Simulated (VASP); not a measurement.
# Li8Nb8CuO24 (a cell with a defect) in VASP: notebook, part 2 of 2

VASP 6.6.1. Earlier steps stand in the parts before.

## Step 3: Single point, PBE, collinear spin

Input file INCAR:

```
SYSTEM = Li8Nb8CuO24
PREC     = Accurate       ! precision mode
ENCUT    = 520            ! plane-wave cutoff, eV
EDIFF    = 1E-6           ! SCF threshold, eV
ISMEAR   = -1             ! smearing method
SIGMA    = 0.01           ! smearing width, eV
LREAL    = Auto         
LASPH    = .TRUE.         ! aspherical terms in the spheres
NELM     = 150            ! most SCF steps
ALGO     = Normal         ! electronic algorithm
ISIF     = 2              ! what is computed and relaxed
LWAVE    = .FALSE.        ! write WAVECAR
LCHARG   = .TRUE.         ! write CHGCAR
ISPIN    = 2              ! spin polarisation
MAGMOM   = 0 0 0 0 0 0 0 0 0.05 0.04 0.08 0.04 0.07 0.05 0.04 0.13 0 0 0 0 0 0 0 0 0 0 -0.01 0 0 0 0.01 0 0 0 -0.01 0 -0.01 0 0 -0.01 0 ! initial moments
LORBIT   = 11             ! projections on sites
NUPDOWN  = 1.0            ! fixed moment
LMAXMIX  = 4              ! l up to which the mixer works
GGA      = PE             ! functional
LELF     = .TRUE.         ! ELF
LVHAR    = .TRUE.       
NBANDS   = 172            ! bands
```

Input file KPOINTS:

```
Automatic mesh
0
Gamma
  1 1 1
  0.25 0.25 0.25
```

Input file POSCAR:

```
Li8Nb8CuO24
1.0
    2.5949501400      1.4981951600      4.6722232500
   -5.1899002700      2.9963903200      9.3444465000
    0.0000000000     -5.9927806400      9.3444465000
Li Nb O Cu
8 8 24 1
Direct
    0.5830896754      0.4451086755      0.3153298226
    0.2371047923      0.1042444143      0.1034923925
    0.7342931702      0.3538372742      0.8609861376
    0.2270301729      0.1265717923      0.6068543499
    0.7350143902      0.8625675758      0.3590196714
    0.2186698501      0.6069543140      0.1159123258
    0.7121444282      0.8574884010      0.8765642521
    0.2254516615      0.6087397939      0.6032786499
    0.9811099383      0.5107066097      0.5055442014
    0.5550248360      0.2447374149      0.2487825658
    1.0310966633      0.5042197912      0.9920971064
    0.5015419177      0.2510923528      0.7531522744
    1.0103822535      0.9790694052      0.5294623783
    0.5060702577      0.7596163473      0.2494509929
    1.0059712179      1.0025281570      1.0001275259
    0.5166528588      0.7470267648      0.7583719232
    0.2925417109      0.3370038079      0.4327204146
    0.6686319433      0.4453485490      0.1298788108
    0.9112198513      0.1252266993      0.3184637242
    0.4096376379      0.0686092656      0.3944825295
    0.7907008210      0.1961038080      0.0659534728
    0.1775680510      0.4082061559      0.1772722268
    0.2917661050      0.3197648141      0.9409000761
    0.6371269323      0.4469216173      0.6376612667
    0.8990567241      0.1410156909      0.8185082649
    0.3993913216      0.0686677098      0.8880465890
    0.7979469856      0.1879927535      0.5753811437
    0.1470488165      0.3861377373      0.6936373035
    0.2888796082      0.8209003946      0.4450408228
    0.6422061003      0.9501326718      0.1380455020
    0.8907121624      0.6450344855      0.3180266146
    0.3592649579      0.5907606107      0.3953182235
    0.7775977040      0.6936783143      0.0735833880
    0.1487478896      0.8949517554      0.1890832008
    0.2817980670      0.8206695142      0.9452441244
    0.6309110822      0.9487950722      0.6406839379
    0.9042077363      0.6424955815      0.8148723420
    0.4111806647      0.5661974548      0.8866023593
    0.7748892950      0.6966885482      0.5721391153
    0.1369939657      0.8759138469      0.7058009833
    1.0260569338      0.2485827312      0.3364185247
```

Potentials or basis: VASP PAW PBE potentials, release 64 (Li_sv, Nb_sv, O, Cu).

Launch:

```sh
> cat potpaw_PBE.64/Li_sv/POTCAR potpaw_PBE.64/Nb_sv/POTCAR potpaw_PBE.64/O/POTCAR potpaw_PBE.64/Cu/POTCAR > POTCAR
> mpirun -np 1 vasp_std > vasp.out
```

Run time: 17 min. Hardware: 1 thread of Oxide Virtual Turin-like, shared host; peak memory 0.88 GiB.

Results (log left out):

```
Free energy                                           : -319.7766 eV
Largest force                                         : 0.073 eV/Å
Net moment                                            : 1.00 μB per cell
Site moments                                          : Li +0.00, -0.00 (each value once); Nb +0.09, +0.07, +0.13, +0.08, +0.21 (each value once); O -0.01, -0.00, +0.00, +0.01 (each value once); Cu +0.00 μB
Valence electrons inside the program's atomic spheres : Li 2.14, 2.06, 2.07 (each value once); Nb 10.44, 10.42, 10.50, 10.43 (each value once); O 5.06, 5.09, 5.03, 5.07, 5.05, 5.08, 5.10 (each value once); Cu 10.17
```

Forces on the atoms (eV/Å):
```
Li   0.041  0.005 -0.012
Li  -0.003 -0.001  0.000
Li  -0.001  0.001 -0.008
Li   0.001  0.002 -0.003
Li  -0.002 -0.004 -0.005
Li  -0.001  0.005  0.000
Li   0.001  0.004 -0.010
Li  -0.002 -0.002 -0.002
Nb  -0.002 -0.014  0.027
Nb  -0.005 -0.009  0.007
Nb  -0.005  0.018 -0.002
Nb   0.008  0.013  0.034
Nb  -0.010  0.005  0.001
Nb  -0.011 -0.004  0.042
Nb  -0.017 -0.007  0.017
Nb  -0.031 -0.009  0.020
O   -0.003  0.004 -0.015
O    0.017  0.016 -0.016
O    0.001 -0.028 -0.053
O    0.016  0.007  0.011
O    0.022 -0.011 -0.002
O    0.002  0.071  0.018
O   -0.009  0.004 -0.002
O    0.012  0.005 -0.010
O   -0.006 -0.011 -0.013
O   -0.013 -0.009 -0.008
O    0.004 -0.034 -0.008
O   -0.002  0.013 -0.007
O    0.001  0.008 -0.012
O    0.020  0.009 -0.013
O   -0.005 -0.011 -0.004
O   -0.039 -0.012  0.021
O    0.014 -0.011 -0.002
O    0.002  0.019 -0.006
O   -0.002  0.013 -0.011
O    0.017 -0.002 -0.010
O    0.004 -0.015 -0.002
O   -0.010  0.004 -0.004
O    0.013 -0.004 -0.007
O    0.028  0.007  0.011
Cu  -0.047 -0.034  0.041
```

Caveat: the k points lie up to 1.14 Å⁻¹ apart; the total moment is fixed, so each spin has its own Fermi level.

## Step 4: Single point, PBE, collinear spin

Input file INCAR:

```
PREC = Accurate ; ENCUT = 520
EDIFF = 1E-7 ; ISMEAR = -1
SIGMA = 0.01 ; LREAL = Auto
LASPH = T ; NELM = 150
ALGO = Normal ; ISIF = 2
LWAVE = F ; LCHARG = F
ISPIN = 2 ; MAGMOM = 0 0 0 0 0 0 0 0 0.05 0.04 0.08 0.04 0.07 0.05 0.04 0.13 0 0 0 0 0 0 0 0 0 0 -0.01 0 0 0 0.01 0 0 0 -0.01 0 -0.01 0 0 -0.01 0
LORBIT = 11 ; NUPDOWN = 1.0
LMAXMIX = 4 ; GGA = PE
NBANDS = 172
```

KPOINTS is that of step 3.

Input file POSCAR:

```
Li8Nb8CuO24
1.0
    2.5949501400      1.4981951600      4.6722232500
   -5.1899002700      2.9963903200      9.3444465000
    0.0000000000     -5.9927806400      9.3444465000
Li Nb O Cu
8 8 24 1
Direct
    0.6600801569      0.3847569301      0.3818032020
    0.2362842061      0.0959071866      0.0878797759
    0.7317312693      0.3570011105      0.8603406711
    0.2291497112      0.1256107133      0.6057262783
    0.7318960068      0.8655868922      0.3603476199
    0.2235421975      0.6118229044      0.1161125541
    0.7118052387      0.8610315943      0.8734544466
    0.2254065845      0.6111966865      0.6048447468
    0.9905842638      0.5116955309      0.5012082480
    0.5484750613      0.2543970729      0.2497521099
    1.0174366169      0.5100092784      0.9975028020
    0.5015619504      0.2543877887      0.7522494256
    1.0111428976      0.9864544861      0.5273537041
    0.5025552327      0.7572671086      0.2525484816
    0.9992883580      1.0044893338      0.9992433325
    0.5202790091      0.7475845172      0.7569815711
    0.2961336934      0.3317536136      0.4366366032
    0.6582089999      0.4493403370      0.1364405980
    0.8963963978      0.1151359230      0.3252590120
    0.4012210111      0.0720238347      0.3914543246
    0.7918990922      0.1972162483      0.0676280793
    0.1667693671      0.4081076865      0.1819232249
    0.2873064430      0.3235994542      0.9404159326
    0.6438113060      0.4486119420      0.6336556752
    0.8982711073      0.1432129130      0.8158009620
    0.3964588841      0.0720164199      0.8865594127
    0.7859447452      0.1942679771      0.5704699545
    0.1485360133      0.3895598072      0.6917111472
    0.2884547181      0.8236845390      0.4429851519
    0.6358282600      0.9533633355      0.1351922489
    0.8935457714      0.6450878727      0.3164854716
    0.3803218429      0.5809651559      0.3912865921
    0.7831707661      0.6975579300      0.0699016876
    0.1503012036      0.8915217805      0.1878963768
    0.2796275886      0.8232814559      0.9435381711
    0.6371159650      0.9483492758      0.6408742245
    0.9000601033      0.6436802091      0.8166864653
    0.4095079410      0.5688160726      0.8844021010
    0.7844062547      0.6971933818      0.5695336372
    0.1407505805      0.8803704312      0.7032557221
    1.1562546552      0.2135241761      0.2502579341
```

Launch:

```sh
> cat potpaw_PBE.64/Li_sv/POTCAR potpaw_PBE.64/Nb_sv/POTCAR potpaw_PBE.64/O/POTCAR potpaw_PBE.64/Cu/POTCAR > POTCAR
> mpirun -np 1 vasp_std > vasp.out
```

Run time: 14 min. Hardware: 1 thread of Oxide Virtual Turin-like, shared host; peak memory 0.87 GiB.

The run converged. Its results:

```yaml
Free_energy: -320.2260 eV
Largest_force: 0.318 eV/Å
Net_moment: 1.00 μB per cell
Site_moments: Li +0.00, -0.00 (each value once); Nb +0.09, +0.13, +0.06, +0.11, +0.08, +0.18 (each value once); O -0.01, -0.00, +0.00 (each value once); Cu +0.00 μB
Valence_electrons_inside_the_program's_atomic_spheres: Li 2.08, 2.06 (each value once); Nb 10.43, 10.40, 10.41, 10.45 (each value once); O 5.07, 5.08, 5.03, 5.06, 5.05, 5.09 (each value once); Cu 10.19
```

Forces on the atoms (eV/Å):
```
Li   0.135 -0.108  0.091
Li   0.007  0.001 -0.047
Li  -0.009  0.000  0.004
Li   0.000 -0.001 -0.005
Li  -0.012 -0.001  0.003
Li  -0.002  0.005  0.012
Li  -0.014  0.009 -0.003
Li  -0.016 -0.001  0.009
Nb   0.036  0.009  0.067
Nb  -0.052 -0.048  0.083
Nb  -0.038 -0.003  0.007
Nb   0.035  0.024  0.004
Nb  -0.021  0.030  0.014
Nb  -0.014  0.008  0.016
Nb  -0.006 -0.015  0.021
Nb  -0.043  0.013 -0.001
O   -0.002 -0.003 -0.022
O    0.016 -0.005  0.018
O   -0.028 -0.092 -0.090
O   -0.018 -0.003  0.033
O    0.024  0.009 -0.022
O   -0.019  0.025  0.061
O   -0.023 -0.005  0.021
O   -0.005 -0.019 -0.023
O   -0.005 -0.025  0.009
O   -0.034 -0.001 -0.005
O   -0.022  0.002 -0.018
O   -0.015  0.004 -0.010
O    0.001 -0.001 -0.009
O    0.011  0.018  0.010
O   -0.038  0.005 -0.028
O   -0.027  0.006 -0.004
O   -0.009 -0.013  0.015
O    0.018  0.010 -0.025
O   -0.013  0.017 -0.004
O    0.026 -0.023 -0.001
O   -0.003 -0.022  0.011
O   -0.019 -0.001 -0.004
O    0.011 -0.007 -0.001
O    0.025  0.012  0.010
Cu   0.164  0.190 -0.195
```

Caveat: the k points lie up to 1.14 Å⁻¹ apart; the total moment is fixed, so each spin has its own Fermi level.

## Step 5: Overview

```tsv
cell	moment (μB)	largest force (eV/Å)
as given, atomic positions A	1.00	0.05
as given, atomic positions B	1.00	0.07
as given, atomic positions C	1.00	0.32
```

Alike in all rows: task single point; level PBE; potentials or basis VASP PAW PBE potentials, release 64 (Li_sv, Nb_sv, O, Cu); spin collinear; fixed moment (μB) 1.0; k mesh 1 × 1 × 1, shifted; cutoff (eV) 520; smearing fermi-dirac 0.01 eV.

Caveats: all runs use coarse meshes; the total moment is fixed, so each spin has its own Fermi level.

Absolute energies hang on the potentials; compare differences alone.
